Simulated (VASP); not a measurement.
# SrCuSn2 (Cmcm) in VASP: single point with r2SCAN

Aim: the single point of SrCuSn2 with r2SCAN.

Program: VASP 6.6.1. These are calculated values, not measurements. Logs are shortened: lines on timing, memory, paths and dates and some standing lists are left out, and cuts for length are marked.

## Step 1: The cell of the first run

It takes space group Cmcm (No. 63, orthorhombic). The conventional cell has a = 4.638 Å, b = 19.328 Å, c = 4.545 Å, α = 90.00°, β = 90.00°, γ = 90.00°. Sr (site symmetry m2m) has 10 Sn at 3.48 to 3.73 Å and 5 Cu at 3.50 to 4.17 Å and 6 Sr at 4.55 to 4.75 Å within 4.8 Å. Within 3.6 Å of Cu (site symmetry m2m) lie 5 Sn at 2.56 to 2.72 Å and 4 Sr at 3.50 Å. Within 3.5 Å of Sn (site symmetry m2m) lie 1 Cu at 2.56 Å and 2 Sn at 2.82 Å and 4 Sr at 3.48 Å. Within 3.6 Å of Sn (site symmetry m2m) lie 4 Cu at 2.68 to 2.72 Å and 4 Sn at 3.25 Å and 4 Sr at 3.56 to 3.59 Å.

## Step 2: Single point, r2SCAN

Input file POSCAR:

```
SrCuSn2
1.0
    2.3191471600     -9.6640372700      0.0000000000
    2.3191471600      9.6640372700      0.0000000000
    0.0000000000      0.0000000000      4.5451800200
Sr Cu Sn
2 2 4
Direct
    0.6080166828      0.3919833172      0.2500000000
    0.3919833172      0.6080166828      0.7500000000
    0.8239126256      0.1760873744      0.2500000000
    0.1760873744      0.8239126256      0.7500000000
    0.9566118577      0.0433881423      0.2500000000
    0.0433881423      0.9566118577      0.7500000000
    0.2499144618      0.7500855382      0.2500000000
    0.7500855382      0.2499144618      0.7500000000
```

Input file INCAR.step1:

```
ALGO = Normal
EDIFF = 1E-5
ENCUT = 660
GGA = PE
GGA_COMPAT = F
ISMEAR = -1
KPAR = 4
LASPH = T
LCHARG = F
LREAL = F
LWAVE = T
NBANDS = 59
NELM = 120
PREC = Accurate
SIGMA = 0.1
```

Input file INCAR.step2:

```
ALGO = Normal
EDIFF = 1E-6
ENCUT = 660
GGA_COMPAT = F
ISIF = 2
ISMEAR = -1
ISTART = 1
KPAR = 4
LASPH = T
LCHARG = T
LMIXTAU = T
LREAL = F
LVHAR = T
LWAVE = F
METAGGA = R2SCAN
NBANDS = 59
NELM = 120
PREC = Accurate
SIGMA = 0.1
```

Input file KPOINTS:

```
k-points
0
Gamma
  7 7 7
```

Potentials or basis: VASP PAW PBE potentials, release 64 (Sr_sv, Cu, Sn_d).

Started as:

```sh
cat potpaw_PBE.64/Sr_sv/POTCAR potpaw_PBE.64/Cu/POTCAR potpaw_PBE.64/Sn_d/POTCAR > POTCAR
cp INCAR.step1 INCAR
mpirun -np 4 vasp_std > vasp.out
cp INCAR.step2 INCAR
mpirun -np 4 vasp_std > vasp.out
```

OUTCAR:

```text
EDIFF = 1E-6
   ENCUT = 660
   ISIF = 2
   ISMEAR = -1
   ISTART = 1
   LASPH = T
   LREAL = F
   METAGGA = R2SCAN
   NELM = 120
   PREC = Accurate

 ion  position               nearest neighbor table
   1  0.608  0.392  0.250-   6 3.48   6 3.48   6 3.48   6 3.48   4 3.50   4 3.50   4 3.50   4 3.50
                             8 3.56   8 3.56   7 3.59   7 3.59   5 3.73   5 3.73   2 4.75   2 4.75
   2  0.392  0.608  0.750-   5 3.48   5 3.48   5 3.48   5 3.48   3 3.50   3 3.50   3 3.50   3 3.50
                             7 3.56   7 3.56   8 3.59   8 3.59   6 3.73   6 3.73   1 4.75   1 4.75
   3  0.824  0.176  0.250-   5 2.56   8 2.68   8 2.68   7 2.72   7 2.72   2 3.50   2 3.50   2 3.50
                             2 3.50
   4  0.176  0.824  0.750-   6 2.56   7 2.68   7 2.68   8 2.72   8 2.72   1 3.50   1 3.50   1 3.50
                             1 3.50
   5  0.957  0.043  0.250-   3 2.56   6 2.82   6 2.82   2 3.48   2 3.48   2 3.48   2 3.48   1 3.73
                             1 3.73
   6  0.043  0.957  0.750-   4 2.56   5 2.82   5 2.82   1 3.48   1 3.48   1 3.48   1 3.48   2 3.73
                             2 3.73
   7  0.250  0.750  0.250-   4 2.68   4 2.68   3 2.72   3 2.72   8 3.25   8 3.25   8 3.25   8 3.25
                             2 3.56   2 3.56   1 3.59   1 3.59
   8  0.750  0.250  0.750-   3 2.68   3 2.68   4 2.72   4 2.72   7 3.25   7 3.25   7 3.25   7 3.25
                             1 3.56   1 3.56   2 3.59   2 3.59

  LATTYP: Found a base centered orthorhombic cell.
 ALAT       =     4.6382943200
 B/A-ratio  =     4.1670651335
 C/A-ratio  =     0.9799248832

  Lattice vectors:

 A1 = (   2.3191471600,  -9.6640372700,   0.0000000000)
 A2 = (   2.3191471600,   9.6640372700,   0.0000000000)
 A3 = (   0.0000000000,   0.0000000000,   4.5451800200)

Analysis of symmetry for initial positions (statically):
=====================================================================
 Subroutine PRICEL returns:
 Original cell was already a primitive cell.

 Routine SETGRP: Setting up the symmetry group for a
 base centered orthorhombic supercell.

 Subroutine GETGRP returns: Found  8 space group operations
 (whereof  4 operations were pure point group operations)
 out of a pool of  8 trial point group operations.

The static configuration has the point symmetry C_2h.
 The point group associated with its full space group is D_2h.

Analysis of symmetry for dynamics (positions and initial velocities):
=====================================================================
 Subroutine PRICEL returns:
 Original cell was already a primitive cell.

 Routine SETGRP: Setting up the symmetry group for a
 base centered orthorhombic supercell.

 Subroutine GETGRP returns: Found  8 space group operations
 (whereof  4 operations were pure point group operations)
 out of a pool of  8 trial point group operations.

The dynamic configuration has the point symmetry C_2h.
 The point group associated with its full space group is D_2h.

 Subroutine INISYM returns: Found  8 space group operations
 (whereof  4 operations are pure point group operations),
 and found     1 'primitive' translations

----------------------------------------------------------------------------------------

                                     Primitive cell

  volume of cell :     203.7361

  direct lattice vectors                    reciprocal lattice vectors
     2.319147160 -9.664037270  0.000000000     0.215596495 -0.051738211  0.000000000
     2.319147160  9.664037270  0.000000000     0.215596495  0.051738211  0.000000000
     0.000000000  0.000000000  4.545180020     0.000000000  0.000000000  0.220013288

  length of vectors
     9.938413350  9.938413350  4.545180020     0.221717594  0.221717594  0.220013288

  position of ions in fractional coordinates (direct lattice)
     0.608016683  0.391983317  0.250000000
     0.391983317  0.608016683  0.750000000
     0.823912626  0.176087374  0.250000000
     0.176087374  0.823912626  0.750000000
     0.956611858  0.043388142  0.250000000
     0.043388142  0.956611858  0.750000000
     0.249914462  0.750085538  0.250000000
     0.750085538  0.249914462  0.750000000

  ion indices of the primitive-cell ions
   primitive index   ion index
                 1           1
                 2           2
                 3           3
                 4           4
                 5           5
                 6           6
                 7           7
                 8           8

----------------------------------------------------------------------------------------

 KPOINTS: k-points

Automatic generation of k-mesh.
 Grid dimensions read from file:
 generate k-points for:    7    7    7

 Generating k-lattice:

  Cartesian coordinates                     Fractional coordinates (reciprocal lattice)
     0.030799499 -0.007391173  0.000000000     0.142857143  0.000000000  0.000000000
     0.030799499  0.007391173  0.000000000     0.000000000  0.142857143  0.000000000
     0.000000000  0.000000000  0.031430470     0.000000000  0.000000000  0.142857143

  Length of vectors
     0.031673942  0.031673942  0.031430470

  Shift w.r.t. Gamma in fractional coordinates (k-lattice)
     0.000000000  0.000000000  0.000000000

 Subroutine IBZKPT returns following result:
 ===========================================

 Found     64 irreducible k-points:

 Following reciprocal coordinates:
            Coordinates               Weight
  0.000000  0.000000  0.000000      1.000000
  0.142857 -0.000000  0.000000      4.000000
  0.285714  0.000000  0.000000      4.000000
  0.428571  0.000000  0.000000      4.000000
  0.142857  0.142857  0.000000      2.000000
  0.285714  0.142857  0.000000      4.000000
[... 16 lines left out ...]
  0.428571  0.142857  0.142857      8.000000
 -0.428571  0.142857  0.142857      8.000000
 [... further k-points ...]
   k-points           NKPTS =     64   k-points in BZ     NKDIM =     64   number of bands    NBANDS=     59
   number of dos      NEDOS =    301   number of ions     NIONS =      8
   total plane-waves  NPLWV = 282240
   dimension x,y,z NGX =    84 NGY =   84 NGZ =   40
   dimension x,y,z NGXF=   168 NGYF=  168 NGZF=   80
   ions per type =               2   2   4
   NGX,Y,Z   is equivalent  to a cutoff of  14.05, 14.05, 14.63 a.u.
   NGXF,Y,Z  is equivalent  to a cutoff of  28.10, 28.10, 29.26 a.u.
 SYSTEM =  unknown system
   PREC   = accura    normal or accurate (medium, high low for compatibility)
   ISTART =      1    job   : 0-new  1-cont  2-samecut
   ICHARG =      0    charge: 1-file 2-atom 10-const
   ISPIN  =      1    spin polarized calculation?
   LNONCOLLINEAR =      F non collinear calculations
   LSORBIT =      F    spin-orbit coupling
   LASPH  =      T    aspherical Exc in radial PAW
   ENCUT  =  660.0 eV  48.51 Ry    6.96 a.u.  20.82 20.82  9.52*2*pi/ulx,y,z
   NELM   =    120;   NELMIN=  2; NELMDL=  0     # of ELM steps
   EDIFF  = 0.1E-05   stopping-criterion for ELM
   LREAL  =      F    real-space projection
[... 7 lines left out ...]
   TEBEG  =    0.0;   TEEND  =   0.0 temperature during run
   PSTRESS=    0.0 pullay stress
   NELECT =      98.0000    total number of electrons
   NUPDOWN=      -1.0000    fix difference up-down
   EMIN   =  10.00;   EMAX   =-10.00  energy-range for DOS
   EFERMI =   0.00;   METHOD = LEGACY
   ISMEAR =    -1;   SIGMA  =   0.10  broadening in eV -4-tet -1-fermi 0-gaus
   EFERMI_NEDOS =   21; number of points for ismear=-14 and -15
   IALGO  =     38    algorithm
   IMIX   =      4    mixing-type and parameters
     AMIX     =   0.40;   BMIX     =  1.00
     AMIX_MAG =   1.60;   BMIX_MAG =  1.00
  volume/ion in A,a.u.               =      25.47       171.86
  Fermi-wavevector in a.u.,A,eV,Ry     =   1.282707  2.423965 22.386179  1.645338
  Thomas-Fermi vector in A             =   2.415003
   LORBIT       =      0    0 simple, 1 ext, 2 COOP (PROOUT), +10 PAW based schemes
   METAGGA = R2SCAN    functional components
   LHFCALC =     F    Hartree Fock is set to
   AEXX    =    0.0000 exact exchange contribution
   IVDW    =     0    specifies the selected vdW correction
   LEPSILON=     F    determine dielectric tensor
   LRPA    =     F    only Hartree local field effects (RPA)
 non-spin polarized calculation
  energy-cutoff  :      660.00
  volume of cell :      203.74
 maximum number of plane-waves:      7900
   NGX = 41   NGY = 41   NGZ = 19

 number of electron      98.0000010 magnetization

 Free energy of the ion-electron system (eV)
  ---------------------------------------------------
  ext. energy  EPLUGINS =         0.00000000
  ---------------------------------------------------
  free energy    TOTEN  =      -154.64403180 eV

  energy without entropy =     -154.54681678  energy(sigma->0) =     -154.59542429

 E-fermi :   6.0714     XC(G=0): -10.7259

 val. band max:        6.0686028714   @ k =   0.4286   0.4286   0.1429
 cond. band min:       6.1139671026   @ k =  -0.4286   0.2857   0.4286
 fundamental gap:      0.0453642311
 Fermi energy:         6.0714058175

 k-point     1 :       0.0000    0.0000    0.0000
  band No.  band energies     occupation
      1     -30.9955      2.00000
      2     -30.9943      2.00000
      3     -16.0426      2.00000
      4     -15.9999      2.00000
      5     -15.9846      2.00000
      6     -15.8702      2.00000
[... 51 lines left out ...]
     58      10.2669      0.00000
     59      10.4839      0.00000

 k-point     2 :       0.1429   -0.0000    0.0000
  band No.  band energies     occupation
      1     -30.9952      2.00000
      2     -30.9939      2.00000
      3     -16.0264      2.00000
      4     -15.9998      2.00000
      5     -15.9751      2.00000
      6     -15.8703      2.00000
[... 1353 lines left out ...]
     58      10.4771      0.00000
     59      10.6128      0.00000

 k-point    24 :      -0.4286    0.1429    0.1429
  band No.  band energies     occupation
      1     -30.9939      2.00000
      2     -30.9929      2.00000
      3     -16.0012      2.00000
      4     -15.9771      2.00000
      5     -15.9424      2.00000
      6     -15.8568      2.00000
[... 51 lines left out ...]
     58      10.3221      0.00000
     59      10.3527      0.00000

 [... further k-points ...]

------------------------ aborting loop because EDIFF is reached ----------------------------------------

  FORCE on cell =-STRESS in cart. coord.  units (eV):
  Direction    XX          YY          ZZ          XY          YZ          ZX
  --------------------------------------------------------------------------------------
  -------------------------------------------------------------------------------------
  Total        0.0507413      0.5167800      0.2878721      0.0000000      0.0000000      0.0000000
  in kB        0.3990289      4.0639494      2.2638214      0.0000000      0.0000000      0.0000000
  external PRESSURE =       2.2422666 kB  Pullay stress =       0.0000000 kB

 VOLUME and BASIS-vectors are now :
 -----------------------------------------------------------------------------
  energy-cutoff  :      660.00
  volume of cell :      203.74
      direct lattice vectors                 reciprocal lattice vectors
     2.319147160 -9.664037270  0.000000000     0.215596495 -0.051738211  0.000000000
     2.319147160  9.664037270  0.000000000     0.215596495  0.051738211  0.000000000
     0.000000000  0.000000000  4.545180020     0.000000000  0.000000000  0.220013288

 POSITION                                       TOTAL-FORCE (eV/Angst)
 -----------------------------------------------------------------------------------
      2.31915     -2.08775      1.13630         0.000000      0.009758     -0.000000
      2.31915      2.08775      3.40889         0.000000     -0.009758     -0.000000
      2.31915     -6.26061      1.13630         0.000000     -0.011798     -0.000000
      2.31915      6.26061      3.40889         0.000000      0.011798     -0.000000
      2.31915     -8.82543      1.13630         0.000000     -0.017035     -0.000000
      2.31915      8.82543      3.40889         0.000000      0.017035      0.000000
      2.31915      4.83367      1.13630         0.000000      0.000171     -0.000000
      2.31915     -4.83367      3.40889         0.000000     -0.000171      0.000000
 -----------------------------------------------------------------------------------
    total drift:                                0.000000     -0.000000     -0.000000

  FREE ENERGIE OF THE ION-ELECTRON SYSTEM (eV)
  ---------------------------------------------------
  free  energy   TOTEN  =      -154.6440318032 eV

  energy  without entropy=     -154.5468167772  energy(sigma->0) =     -154.59542429
```

Wall time 22 min (4 MPI ranks of Intel Xeon Platinum 8488C (Sapphire Rapids), shared host); peak memory 1.3 GiB.

Results:

```
Free energy            : -154.6440 eV
Pressure               : 0.2 GPa
Largest force          : 0.017 eV/Å
Band gap on the k mesh : zero (bands 49 and 50 overlap by 1.72 eV)
```

Forces on the atoms (eV/Å):
```
Sr   0.000  0.010  0.000
Sr   0.000 -0.010  0.000
Cu   0.000 -0.012  0.000
Cu   0.000  0.012  0.000
Sn   0.000 -0.017  0.000
Sn   0.000  0.017  0.000
Sn   0.000  0.000  0.000
Sn   0.000  0.000  0.000
```

Stress tensor (GPa, compression positive):
```
0.04 0.00 0.00
0.00 0.41 0.00
0.00 0.00 0.23
```

Levels at points of the mesh, in eV from the Fermi level:
| k point | band 45 | band 46 | band 47 | band 48 | band 49 | band 50 | band 51 | band 52 | band 53 | band 54 |
| --- | --- | --- | --- | --- | --- | --- | --- | --- | --- | --- |
| (0.00, 0.00, 0.00) | -1.90 | -1.82 | -1.33 | -1.12 | 0.58 | 0.82 | 1.62 | 2.23 | 2.54 | 2.54 |

Caveat: the PAW data sets were made with another functional, which shifts forces and pressure a little; spin-orbit coupling is left out, which moves the levels of the heavy elements.

The gap in the log of VASP goes by the Fermi energy; the results here count the filled bands.